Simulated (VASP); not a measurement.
# Si32Mo (a cell with a defect) in VASP: further runs

The runs below take Si32Mo (a cell with a defect) through single point, with PBE.

All numbers are computed with VASP 6.6.1; they aren't measurements. Logs are shortened: lines on timing, memory, paths and dates and some standing lists are left out, and cuts for length are marked.

## Step 1: The cell of the first run

The cell holds a defect, 33 atoms: a = 9.474 Å, b = 9.474 Å, c = 9.474 Å, α = 109.47°, β = 109.47°, γ = 109.47°.

## Step 2: Single point, PBE

INCAR reads:

```
SYSTEM = Si32Mo
ALGO = Normal
EDIFF = 1E-6
ENCUT = 400
GGA = PE
GGA_COMPAT = .False.
ISIF = 2
ISMEAR = -1
LASPH = .True.
LCHARG = .True.
LELF = .True.
LREAL = Auto
LVHAR = .True.
LWAVE = .False.
NBANDS = 93
NELM = 120
PREC = Accurate
SIGMA = 0.01
```

KPOINTS reads:

```
Automatic mesh
0
Gamma
  1 1 1
  0.25 0.25 0.25
```

POSCAR reads:

```
Si32Mo
1.0
   -5.4697269700      5.4697269700      5.4697269700
    5.4697269700     -5.4697269700      5.4697269700
    5.4697269700      5.4697269700     -5.4697269700
Si Mo
32 1
Direct
    0.0017327094      0.0001718685      0.2508686723
   -0.0004993501      0.2489601906      0.0001380323
   -0.0006852290      0.4989496888      0.7494409207
    0.0015436034      0.7498861981      0.5010944233
    0.2502008170      0.0000531913      0.0021759007
    0.2517799195      0.2503533140      0.7513315590
    0.2502916387      0.5013997036      0.5012808089
    0.2411973347      0.7408416367      0.2418368639
    0.5002937400      0.0001278654      0.7603477698
    0.5005816405      0.2594309046      0.5010871357
    0.5005963164      0.5011507732      0.2508781985
    0.5006148128      0.7497752660      0.0024633065
    0.7597077915      0.0000065567      0.5011530618
    0.7507706171      0.2502078495      0.2524360462
    0.7490358548      0.4989559158     -0.0000915628
    0.7507196111      0.7517040961      0.7514204335
    0.0053379071      0.0001174131      0.5010131911
    0.0006500160      0.2502370903      0.2512026234
   -0.0044598845      0.4953157253     -0.0040434063
    0.0003654728      0.7501365623      0.7510305519
    0.2498878111      0.0002511988      0.2504278823
    0.2505278231      0.2501375733      0.0011066440
    0.2506116918      0.5002005695      0.7512781260
    0.2495363296      0.7493116586      0.5009446007
    0.5004506260     -0.0001669403      0.0059781002
    0.5003541993      0.2507818945      0.7519063783
    0.5004999950      0.5050884438      0.5011636661
    0.5004424605      0.7492219493      0.2504824588
    0.7513029076      0.0004001935      0.7520641936
    0.7512693102      0.2506298589      0.5010198588
    0.7505362844      0.5000018379      0.2510678550
    0.7505894290      0.7501809353      0.0011983530
    0.5004127560      0.0001217164      0.5011398616
```

Potentials or basis: VASP PAW PBE potentials, release 64 (Si, Mo_sv).

On the command line:

```console
$ cat potpaw_PBE.64/Si/POTCAR potpaw_PBE.64/Mo_sv/POTCAR > POTCAR
$ mpirun -np 1 vasp_std > vasp.out
```

OUTCAR:

```text
SYSTEM = Si32Mo
   EDIFF = 1E-6
   ENCUT = 400
   GGA = PE
   ISIF = 2
   ISMEAR = -1
   LASPH = .True.
   LREAL = Auto
   NELM = 120
   PREC = Accurate

 ion  position               nearest neighbor table
   1  0.002  0.000  0.251-  21 2.35  17 2.36  32 2.37  18 2.37
   2  1.000  0.249  0.000-  29 2.35  19 2.36  18 2.37  22 2.37
   3  0.999  0.499  0.749-  30 2.35  19 2.36  23 2.37  20 2.37
   4  0.002  0.750  0.501-  24 2.35  17 2.36  20 2.37  31 2.37
   5  0.250  0.000  0.002-  21 2.35  25 2.36  20 2.37  22 2.37
   6  0.252  0.250  0.751-  26 2.35  17 2.36  23 2.37  22 2.37
   7  0.250  0.501  0.501-  24 2.35  27 2.36  23 2.37  18 2.37
   8  0.241  0.741  0.242-  19 2.33  24 2.40  28 2.40  21 2.40  33 2.46
   9  0.500  0.000  0.760-  25 2.33  26 2.40  24 2.40  29 2.40  33 2.46
  10  0.501  0.259  0.501-  27 2.33  21 2.40  30 2.40  26 2.41  33 2.46
  11  0.501  0.501  0.251-  28 2.35  27 2.36  31 2.37  22 2.37
  12  0.501  0.750  0.002-  28 2.35  25 2.36  23 2.37  32 2.37
  13  0.760  0.000  0.501-  17 2.33  30 2.40  28 2.40  29 2.40  33 2.46
  14  0.751  0.250  0.252-  30 2.35  25 2.36  18 2.37  31 2.37
  15  0.749  0.499  1.000-  26 2.35  19 2.36  32 2.37  31 2.37
  16  0.751  0.752  0.751-  29 2.35  27 2.36  20 2.37  32 2.37
  17  0.005  0.000  0.501-  13 2.33   1 2.36   4 2.36   6 2.36
  18  0.001  0.250  0.251-   2 2.37  14 2.37   7 2.37   1 2.37
  19  0.996  0.495  0.996-   8 2.33   3 2.36  15 2.36   2 2.36
  20  0.000  0.750  0.751-   4 2.37  16 2.37   5 2.37   3 2.37
  21  0.250  0.000  0.250-   1 2.35   5 2.35  10 2.40   8 2.40  33 2.74
  22  0.251  0.250  0.001-   6 2.37  11 2.37   2 2.37   5 2.37
  23  0.251  0.500  0.751-   6 2.37  12 2.37   3 2.37   7 2.37
  24  0.250  0.749  0.501-   4 2.35   7 2.35   8 2.40   9 2.40  33 2.74
  25  0.500  1.000  0.006-   9 2.33  12 2.36  14 2.36   5 2.36
  26  0.500  0.251  0.752-   6 2.35  15 2.35   9 2.40  10 2.41  33 2.74
  27  0.500  0.505  0.501-  10 2.33  11 2.36   7 2.36  16 2.36
  28  0.500  0.749  0.250-  11 2.35  12 2.35   8 2.40  13 2.40  33 2.74
  29  0.751  0.000  0.752-   2 2.35  16 2.35  13 2.40   9 2.40  33 2.74
  30  0.751  0.251  0.501-   3 2.35  14 2.35  13 2.40  10 2.40  33 2.74
  31  0.751  0.500  0.251-  11 2.37   4 2.37  15 2.37  14 2.37
  32  0.751  0.750  0.001-  12 2.37   1 2.37  15 2.37  16 2.37
  33  0.500  0.000  0.501-   9 2.46   8 2.46  10 2.46  13 2.46  21 2.74  30 2.74  26 2.74  24 2.74
                            29 2.74  28 2.74

  LATTYP: Found a body centered cubic cell.
 ALAT       =    10.9394539400

  Lattice vectors:

 A1 = (  -5.4697269700,   5.4697269700,   5.4697269700)
 A2 = (   5.4697269700,  -5.4697269700,   5.4697269700)
 A3 = (   5.4697269700,   5.4697269700,  -5.4697269700)

Analysis of symmetry for initial positions (statically):
=====================================================================
 Subroutine PRICEL returns:
 Original cell was already a primitive cell.

 Routine SETGRP: Setting up the symmetry group for a
 body centered cubic supercell.

 Subroutine GETGRP returns: Found  1 space group operations
 (whereof  1 operations were pure point group operations)
 out of a pool of 48 trial point group operations.

The static configuration has the point symmetry C_1 .

Analysis of symmetry for dynamics (positions and initial velocities):
=====================================================================
 Subroutine PRICEL returns:
 Original cell was already a primitive cell.

 Routine SETGRP: Setting up the symmetry group for a
 body centered cubic supercell.

 Subroutine GETGRP returns: Found  1 space group operations
 (whereof  1 operations were pure point group operations)
 out of a pool of 48 trial point group operations.

The dynamic configuration has the point symmetry C_1 .

 Subroutine INISYM returns: Found  1 space group operations
 (whereof  1 operations are pure point group operations),
 and found     1 'primitive' translations

----------------------------------------------------------------------------------------

                                     Primitive cell

  volume of cell :     654.5713

  direct lattice vectors                    reciprocal lattice vectors
    -5.469726970  5.469726970  5.469726970     0.000000000  0.091412241  0.091412241
     5.469726970 -5.469726970  5.469726970     0.091412241  0.000000000  0.091412241
     5.469726970  5.469726970 -5.469726970     0.091412241  0.091412241  0.000000000

  length of vectors
     9.473845016  9.473845016  9.473845016     0.129276431  0.129276431  0.129276431

  position of ions in fractional coordinates (direct lattice)
     0.001732709  0.000171868  0.250868672
     0.999500650  0.248960191  0.000138032
     0.999314771  0.498949689  0.749440921
     0.001543603  0.749886198  0.501094423
     0.250200817  0.000053191  0.002175901
     0.251779920  0.250353314  0.751331559
[... 25 lines left out ...]
     0.750589429  0.750180935  0.001198353
     0.500412756  0.000121716  0.501139862

  ion indices of the primitive-cell ions
   primitive index   ion index
                 1           1
                 2           2
                 3           3
                 4           4
                 5           5
                 6           6
[... 25 lines left out ...]
                32          32
                33          33

----------------------------------------------------------------------------------------

 KPOINTS: Automatic mesh

Automatic generation of k-mesh.
 Grid dimensions read from file:
 generate k-points for:    1    1    1

 Generating k-lattice:

  Cartesian coordinates                     Fractional coordinates (reciprocal lattice)
     0.000000000  0.091412241  0.091412241     1.000000000  0.000000000  0.000000000
     0.091412241  0.000000000  0.091412241     0.000000000  1.000000000  0.000000000
     0.091412241  0.091412241  0.000000000     0.000000000  0.000000000  1.000000000

  Length of vectors
     0.129276431  0.129276431  0.129276431

  Shift w.r.t. Gamma in fractional coordinates (k-lattice)
     0.250000000  0.250000000  0.250000000

 Subroutine IBZKPT returns following result:
 ===========================================

 Found      1 irreducible k-points:

 Following reciprocal coordinates:
            Coordinates               Weight
  0.250000  0.250000  0.250000      2.000000
   k-points           NKPTS =      1   k-points in BZ     NKDIM =      1   number of bands    NBANDS=     93
   number of dos      NEDOS =    301   number of ions     NIONS =     33
   total plane-waves  NPLWV = 262144
   dimension x,y,z NGX =    64 NGY =   64 NGZ =   64
   dimension x,y,z NGXF=   128 NGYF=  128 NGZF=  128
   ions per type =              32   1
   NGX,Y,Z   is equivalent  to a cutoff of  11.23, 11.23, 11.23 a.u.
   NGXF,Y,Z  is equivalent  to a cutoff of  22.46, 22.46, 22.46 a.u.
 SYSTEM =  Si32Mo
   PREC   = accura    normal or accurate (medium, high low for compatibility)
   ISTART =      0    job   : 0-new  1-cont  2-samecut
   ICHARG =      2    charge: 1-file 2-atom 10-const
   ISPIN  =      1    spin polarized calculation?
   LNONCOLLINEAR =      F non collinear calculations
   LSORBIT =      F    spin-orbit coupling
   LASPH  =      T    aspherical Exc in radial PAW
   ENCUT  =  400.0 eV  29.40 Ry    5.42 a.u.  15.45 15.45 15.45*2*pi/ulx,y,z
   NELM   =    120;   NELMIN=  2; NELMDL= -5     # of ELM steps
   EDIFF  = 0.1E-05   stopping-criterion for ELM
   LREAL  =      T    real-space projection
   EDIFFG = 0.1E-04   stopping-criterion for IOM
   NSW    =      0    number of steps for IOM
   IBRION =     -1    ionic relax: 0-MD 1-quasi-New 2-CG
   NFREE  =      0    steps in history (QN), initial steepest desc. (CG)
   ISIF   =      2    stress and relaxation
   ISYM   =      2    0-nonsym 1-usesym 2-fastsym
   POTIM  = 0.5000    time-step for ionic-motion
   TEBEG  =    0.0;   TEEND  =   0.0 temperature during run
   PSTRESS=    0.0 pullay stress
   NELECT =     142.0000    total number of electrons
   NUPDOWN=      -1.0000    fix difference up-down
   EMIN   =  10.00;   EMAX   =-10.00  energy-range for DOS
   EFERMI =   0.00;   METHOD = LEGACY
   ISMEAR =    -1;   SIGMA  =   0.01  broadening in eV -4-tet -1-fermi 0-gaus
   EFERMI_NEDOS =   21; number of points for ismear=-14 and -15
   IALGO  =     38    algorithm
   IMIX   =      4    mixing-type and parameters
     AMIX     =   0.40;   BMIX     =  1.00
     AMIX_MAG =   1.60;   BMIX_MAG =  1.00
  volume/ion in A,a.u.               =      19.84       133.86
  Fermi-wavevector in a.u.,A,eV,Ry     =   0.983676  1.858878 13.165242  0.967618
  Thomas-Fermi vector in A             =   2.114852
   LORBIT       =      0    0 simple, 1 ext, 2 COOP (PROOUT), +10 PAW based schemes
   GGA     = PE    functional components
   LHFCALC =     F    Hartree Fock is set to
   AEXX    =    0.0000 exact exchange contribution
   IVDW    =     0    specifies the selected vdW correction
   LEPSILON=     F    determine dielectric tensor
   LRPA    =     F    only Hartree local field effects (RPA)
 non-spin polarized calculation
  energy-cutoff  :      400.00
  volume of cell :      654.57
 maximum number of plane-waves:     11872
 NGX is ok and might be reduce to    64
   NGX = 31   NGY = 31   NGZ = 31

 number of electron     141.9999982 magnetization

 Free energy of the ion-electron system (eV)
  ---------------------------------------------------
  ext. energy  EPLUGINS =         0.00000000
  ---------------------------------------------------
  free energy    TOTEN  =      -179.91717601 eV

  energy without entropy =     -179.91717601  energy(sigma->0) =     -179.91717601

 E-fermi :   6.4696     XC(G=0):  -9.5119

 val. band max:        6.1129058065   @ k =   0.2500   0.2500   0.2500
 cond. band min:       6.7788356189   @ k =   0.2500   0.2500   0.2500
 fundamental gap:      0.6659298124
 Fermi energy:         6.4695982395

 k-point     1 :       0.2500    0.2500    0.2500
  band No.  band energies     occupation
      1     -54.1483      2.00000
      2     -28.3724      2.00000
      3     -28.3723      2.00000
      4     -28.3718      2.00000
      5      -5.2870      2.00000
      6      -5.0864      2.00000
[... 75 lines left out ...]
     82       7.7076      0.00000
     83       7.7088      0.00000
 [bands above 83 left out]

------------------------ aborting loop because EDIFF is reached ----------------------------------------

  FORCE on cell =-STRESS in cart. coord.  units (eV):
  Direction    XX          YY          ZZ          XY          YZ          ZX
  --------------------------------------------------------------------------------------
  -------------------------------------------------------------------------------------
  Total        2.6914934      2.7072918      2.6913936     -0.0074529      0.0003268     -0.0043802
  in kB        6.5878996      6.6265688      6.5876551     -0.0182423      0.0007998     -0.0107214
  external PRESSURE =       6.6007078 kB  Pullay stress =       0.0000000 kB

 VOLUME and BASIS-vectors are now :
 -----------------------------------------------------------------------------
  energy-cutoff  :      400.00
  volume of cell :      654.57
      direct lattice vectors                 reciprocal lattice vectors
    -5.469726970  5.469726970  5.469726970     0.000000000  0.091412241  0.091412241
     5.469726970 -5.469726970  5.469726970     0.091412241  0.000000000  0.091412241
     5.469726970  5.469726970 -5.469726970     0.091412241  0.091412241  0.000000000

 POSITION                                       TOTAL-FORCE (eV/Angst)
 -----------------------------------------------------------------------------------
      1.36365      1.38072     -1.36177        -0.001468     -0.000473      0.004605
     -4.10450      4.10601      6.82798        -0.003866     -0.005412      0.000577
      1.36238      6.83610      4.09586         0.003323      0.001249     -0.006119
      6.83408     -1.35238      1.36927        -0.004352     -0.001416      0.001208
     -1.35634      1.38014      1.35692         0.000651      0.002888      0.001133
      4.10178      4.11738     -1.36305        -0.001743      0.000923      0.001384
[... 25 lines left out ...]
      0.00432      0.00879      8.20225        -0.001993     -0.001634     -0.000519
      0.00464      5.47755     -0.00331        -0.001393      0.003002      0.005759
 -----------------------------------------------------------------------------------
    total drift:                                0.011243      0.026957     -0.009761

  FREE ENERGIE OF THE ION-ELECTRON SYSTEM (eV)
  ---------------------------------------------------
  free  energy   TOTEN  =      -179.9171760090 eV

  energy  without entropy=     -179.9171760090  energy(sigma->0) =     -179.91717601
```

Wall time 1.7 min (1 thread of Intel Xeon Platinum 8559C (Emerald Rapids), shared host); peak memory 0.52 GiB.

Results:

| Item | Value |
| --- | --- |
| Free energy | -179.9172 eV |
| Pressure | 0.7 GPa |
| Largest force | 0.011 eV/Å |
| Band gap on the k mesh | 0.67 eV |

Forces in eV/Å, atoms in the order of the input:
```
Si  -0.001  0.000  0.005
Si  -0.004 -0.005  0.001
Si   0.003  0.001 -0.006
Si  -0.004 -0.001  0.001
Si   0.001  0.003  0.001
Si  -0.002  0.001  0.001
Si  -0.002 -0.001  0.002
Si  -0.004 -0.006 -0.002
Si  -0.001  0.006  0.000
Si   0.000  0.002 -0.005
Si   0.005 -0.004 -0.001
Si   0.001 -0.003  0.000
Si  -0.001  0.004 -0.001
Si   0.002 -0.004 -0.001
Si  -0.003  0.002 -0.002
Si   0.000  0.000 -0.002
Si  -0.001  0.005 -0.001
Si   0.002  0.003 -0.004
Si   0.000  0.005 -0.007
Si   0.002  0.004 -0.001
Si   0.001 -0.005 -0.001
Si   0.000  0.004 -0.005
Si  -0.002 -0.003 -0.001
Si   0.001  0.004  0.001
Si   0.009 -0.004  0.003
Si  -0.002 -0.003  0.007
Si   0.004  0.001  0.004
Si   0.000  0.002  0.001
Si  -0.005 -0.002  0.001
Si   0.006 -0.007  0.006
Si   0.001  0.003  0.000
Si  -0.002 -0.002 -0.001
Mo  -0.001  0.003  0.006
```

Caveat: the k points lie up to 0.81 Å⁻¹ apart.

(Continued in part 2 of 2.)
